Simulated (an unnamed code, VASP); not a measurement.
## Cross-check of AlRu between VASP and the unnamed code

One calculation is typed for both programs; each brings its own data sets. How far apart do they land? The cell is taken from a series of runs on this material, whose earlier steps may have relaxed, scaled, displaced or heated it; both programs get it as it stands.

Calculated with the unnamed code; plane waves, with VASP 6.6.1 beside it; LDA.

## Step 1: The structure

Symmetry: P4/mmm, No. 123, tetragonal system. Conventional cell: a = 2.835 Å, b = 2.835 Å, c = 3.083 Å, α = 90.00°, β = 90.00°, γ = 90.00°. Al has 8 Ru at 2.53 Å nearest. Nearest to Ru lie 8 Al at 2.53 Å. Farther neighbours are not listed.

## Step 2: unnamed code: zone-centre phonons, LDA

The unnamed code runs on its PAW soft_1 files.

Second derivatives magnify differences that forces hide, and they need a tight electronic threshold.

Contents of input.yaml:

```yaml
crystal:
  lattice:
    - [2.8354928275, 0.0, 0.0]
    - [0.0, 2.8354928275, 0.0]
    - [0.0, 0.0, 3.0828057161]
  atoms:
    - { symbol: Al, position: [0.0, 0.0, 0.0] }
    - { symbol: Ru, position: [0.5, 0.5, 0.5] }
kpoints:
  mp_grid: { grid: [16, 16, 16] }
hamiltonian:
  xc: lda
  pseudopotentials: { kind: paw, paw: { folder: soft_1 }, xc_functional: pbe }
scf:
  occupations: { method: methfessel_paxton, width: 0.2 }
output:
  eigenvalues: true
phonons:
  method: dfpt
```

Launch:

```sh
$ dft run input.yaml --threads 4 --pin off --max-ram 10240MiB --backend cpu --events-out ev --progress --plain --runs-dir out
```

Numbers of over 12 decimals in the logs are rounded to 6 here.

The program printed:

```text
zone centre: on kpoints.mp_grid the ground state, and the responses unless they are solved on pairs of k-points, stand on 729 of the mesh's 4096 k-points, reduced under 8 symmetry operations, with k and −k counted as one. Each operation leaves every solved displacement unchanged or reverses it
Engine: dft, aarch64-unknown-linux-gnu
Pseudopotentials: kind: paw
Pseudopotential: Al, paw, valence charge 3, recommended cutoff 420 eV (normal), soft_1/Al.paw
Pseudopotential: Ru, paw, valence charge 16, recommended cutoff 420 eV (normal), soft_1/Ru.paw
Functional definition: SPW92
  exchange = slater_x
  correlation = pw_c
Crystal: 2 atoms, lattice volume = 24.786 Å³
Basis set: ecut = 420 eV, 479 PW (Γ), exchange–correlation on 40×40×48 points (8 copies of the dense FFT grid, shifted against one another)
Bands: 14, of which v1, the nominal top of the filled ones, is band 10 counted from 1 (9 counted from 0)
Symmetry: 16 space group operations
k-points: 729 of 4096 (irreducible under 8 space group operations)
Non-local potential: Al, projectors of the file, l = 0: 2, l = 1: 2, l = 2: 1
Non-local potential: Ru, projectors of the file, l = 0: 3, l = 1: 2, l = 2: 2, l = 3: 1
PAW form: soft (Blöchl's): semilocal exchange-correlation on the pseudo side does not see the compensation charge
PAW frozen core: Al, regenerated for the run's functional, and the local potential with it (the file was generated under x = pbe(κ = 0.804, μ = 0.219515), c = pbe(β = 0.066725))
PAW frozen core: Ru, regenerated for the run's functional, and the local potential with it (the file was generated under x = pbe(κ = 0.804, μ = 0.219515), c = pbe(β = 0.066725))
PAW one-centre angular grid: Al, 110 points (default); XC on 64 Gauss nodes
PAW one-centre angular grid: Ru, 590 points (default); XC on 64 Gauss nodes
Initial density: superposition of atomic densities (chi_scale 0.1, normalization cell, long waves kept (reshape's long-wave potential 0.00 eV rms))
Initial wavefunctions: pseudopotential atomic-orbital guess
Functional: x = slater, c = lda
SCF iter   1: F=—  HF=-6273.451031 eV  |F-HF|=—  |Δ(HF+E_count)|=         —  Δρ=1.19e-1  dr2=4.02e0  ethr=3.10e-3  ⟨swp⟩=4.9  Hψ=51127  notcnv=0
preconditioner: auto → none  [metal: Δε(μ)=0.014 eV  Ē_g=9.364 eV  σ=0.200 eV  W_gap=0.06  n_scr=6 (ndim 8)  ℏωp=24.7 eV  f_vac=0.000  D(μ)=1.32/eV (n_scr^D=14)  sad-step TF]
SCF iter   2: F=—  HF=-6272.759224 eV  |F-HF|=—  |Δ(HF+E_count)|=   6.92e-1  S|Δr|=    0.00e0  Δρ=6.99e-2  dr2=1.46e0  ethr=3.10e-3  ⟨swp⟩=2.9  Hψ=23210  notcnv=0  defer=61
SCF iter   3: F=—  HF=-6272.399549 eV  |F-HF|=—  |Δ(HF+E_count)|=   3.60e-1  S|Δr|=    0.00e0  Δρ=4.42e-3  dr2=5.14e-3  ethr=3.10e-3  ⟨swp⟩=2.0  Hψ=16742  notcnv=0  defer=61
SCF iter   4: F=—  HF=-6272.398992 eV  |F-HF|=—  |Δ(HF+E_count)|=   5.57e-4  S|Δr|=    0.00e0  Δρ=1.17e-3  dr2=2.52e-4  ethr=2.71e-5  ⟨swp⟩=1.3  Hψ=16784  notcnv=0  defer=58
SCF iter   5: F=—  HF=-6272.398913 eV  |F-HF|=—  |Δ(HF+E_count)|=   7.89e-5  S|Δr|=    0.00e0  Δρ=2.98e-4  dr2=1.29e-5  ethr=1.32e-6  ⟨swp⟩=2.6  Hψ=17017  notcnv=0  defer=58
SCF iter   6: F=—  HF=-6272.398910 eV  |F-HF|=—  |Δ(HF+E_count)|=   3.31e-6  S|Δr|=    0.00e0  Δρ=3.85e-5  dr2=1.26e-7  ethr=6.79e-8  ⟨swp⟩=2.3  Hψ=17041  notcnv=0  defer=58
SCF iter   7: F=—  HF=-6272.398911 eV  |F-HF|=—  |Δ(HF+E_count)|=   1.51e-6  S|Δr|=    0.00e0  Δρ=3.91e-6  dr2=1.72e-9  ethr=6.61e-10  ⟨swp⟩=2.6  Hψ=16851  notcnv=0  defer=58
SCF iter   8: F=—  HF=-6272.398911 eV  |F-HF|=—  |Δ(HF+E_count)|=  3.93e-10  S|Δr|=    0.00e0  Δρ=2.45e-7  dr2=1.38e-11  ethr=9.07e-12  ⟨swp⟩=2.0  Hψ=16351  notcnv=0  defer=58
SCF iter   9: F=-6272.398911 eV  HF=-6272.398911 eV  |F-HF|=1.82e-12  |Δ(HF+E_count)|=  3.64e-12  S|Δr|=    0.00e0  Δρ=3.27e-8  dr2=1.76e-13  ethr=1.00e-12  ⟨swp⟩=5.5  Hψ=38891  notcnv=0
the search or the solves at the SCF's close seem to have found levels that the self-consistency loop had missed (the run counts 1). By its estimate they hold under 1e-12 electrons; where the run keeps them, the occupations were computed again with them
SCF 1 converged in 9 iterations: F = -6272.398911 eV  dr2 = 1.76e-13
  greatest PAW one-centre occupation: 1.000 electrons in one spin orbital (limit 2), on the Ru atom at site 1 (counted from 0), in its partial waves of l = 0
DFPT response loops at Γ: preconditioner auto → Kerker (q_TF=auto, 2.610 Å⁻¹) (partly filled bands, converged f_vac=0.000); β = 1.00, the filter's whole step (`scf.mixing.beta` (0.50) is not read by the response loops under this deck's `scf.mixing.preconditioner`; to damp them name `kerker` or `kerker_dos`, under which they read `scf.mixing.beta`, and type it under 1.00, their step now; both keys bind the ground state too); Broyden in place of MSR1
SCF converged after 9 iterations
Stability not checked: this state was not tested for a lower state beside it, because cold or Methfessel-Paxton smearing, or corrected tetrahedra, fill the levels in a way that the test cannot read (fill_not_monotonic; see scf.lower_state_search)
Free energy (F): -6272.398911 eV
Harris-Foulkes:  -6272.398911 eV  (|F-HF|=1.82e-12)
Internal energy: -6272.398373 eV  (E = F + TS)
E sigma→0 (E₀):  -6272.398777 eV
Entropy (-TS):   -0.000538 eV (-0.269 meV/atom)
Fermi energy:    17.321924 eV
--- Per-component energies (eV) ---
  E_band       = -99.815505
  E_kinetic    = 492.740879
  E_local      = -1749.476437  (includes V_loc(G=0)·N_el)
  E_nonlocal   = 432.381983
  E_hartree    = 634.687962
  E_xc         = -210.040209
  E_vxc        = -248.622379  (∫ρ·V_xc dr)
  E_paw        = -3829.420188  (= ΣΔE_a)
  E_vpaw       = -296.216107  (= ΣTr[D̂ρ^β])
  E_aug_tail   = 0.000613  (compensation charges beyond the density's cutoff)
  E_ewald      = -2043.900376
  E_core_change = 0.627401  (= ΣΔE_core)
  E_smearing   = -0.000538  (= −TS)
  E_closure    = -0.000000  (closes the sum)
  Σ components = -6272.398911   (vs F -6272.398911, Δ=0.00e0)
--- Band table (eV; the first three rows and the last of 729) ---
  k-point 0: bands = [... 6 lower, 13.2538, 17.3467, 17.3467, 17.8908, 22.0003, 24.5783, 24.5783, 28.4480]
  k-point 1: bands = [... 6 lower, 13.2757, 17.2751, 17.2751, 17.8976, 21.7383, 24.7148, 24.7148, 28.2480]
  k-point 2: bands = [... 6 lower, 13.3389, 17.0816, 17.0816, 17.9169, 21.0988, 25.1021, 25.1021, 27.7292]
  k-point 728: bands = [... 6 lower, 12.2816, 18.7362, 19.4738, 20.2690, 21.2089, 21.8036, 21.8036, 26.0969]
--- Phonons (Γ-DFPT): 4 representative perturbations + reference, on 729 of 4096 k-points (Σ response iterations 12) ---
  k mesh reduced under 8 symmetry operations, with k and −k counted as one. Each operation leaves every solved displacement unchanged or reverses it
  ASR residual: 4.780e-5 → 0.000e0 eV/Å²; symmetrization residual: 2.771e-6 eV/Å²
  ASR residual per site (eV/Å²): 1.07e-5 4.78e-5
  Γ frequencies (cm⁻¹): 0.00 0.00 0.00 338.56 338.56 362.32
  non-analytic LO–TO correction: not included (Born effective charges unavailable; polar crystals: no LO–TO splitting at Γ)
```

Wall time 19 s (4 threads of Arm Neoverse V2, shared host); peak memory 0.9 GiB.

In the SCF lines HF is the Harris–Foulkes energy and dr2 the Hartree energy of the density residual, in eV; the loop may stop once dr2 is under the threshold and the program's other checks hold. Hψ counts applications of the Hamiltonian.

[end of part 1 of 2]

[Lines on the potential files, build, host, timing and source positions are cut from VASP's logs without a mark.]

[Logs are printed without paths, hosts, clocks, repeated set-up lines and the standing remarks that a program may print on its own settings, such as how far it seeks lower states.]

[Hosts, paths, dates, database ids (printed as entryN), source tags and the programs' standing remarks are cut or masked in the printed files.]

[VASP runs that did not converge can be left out without a line of their own.]
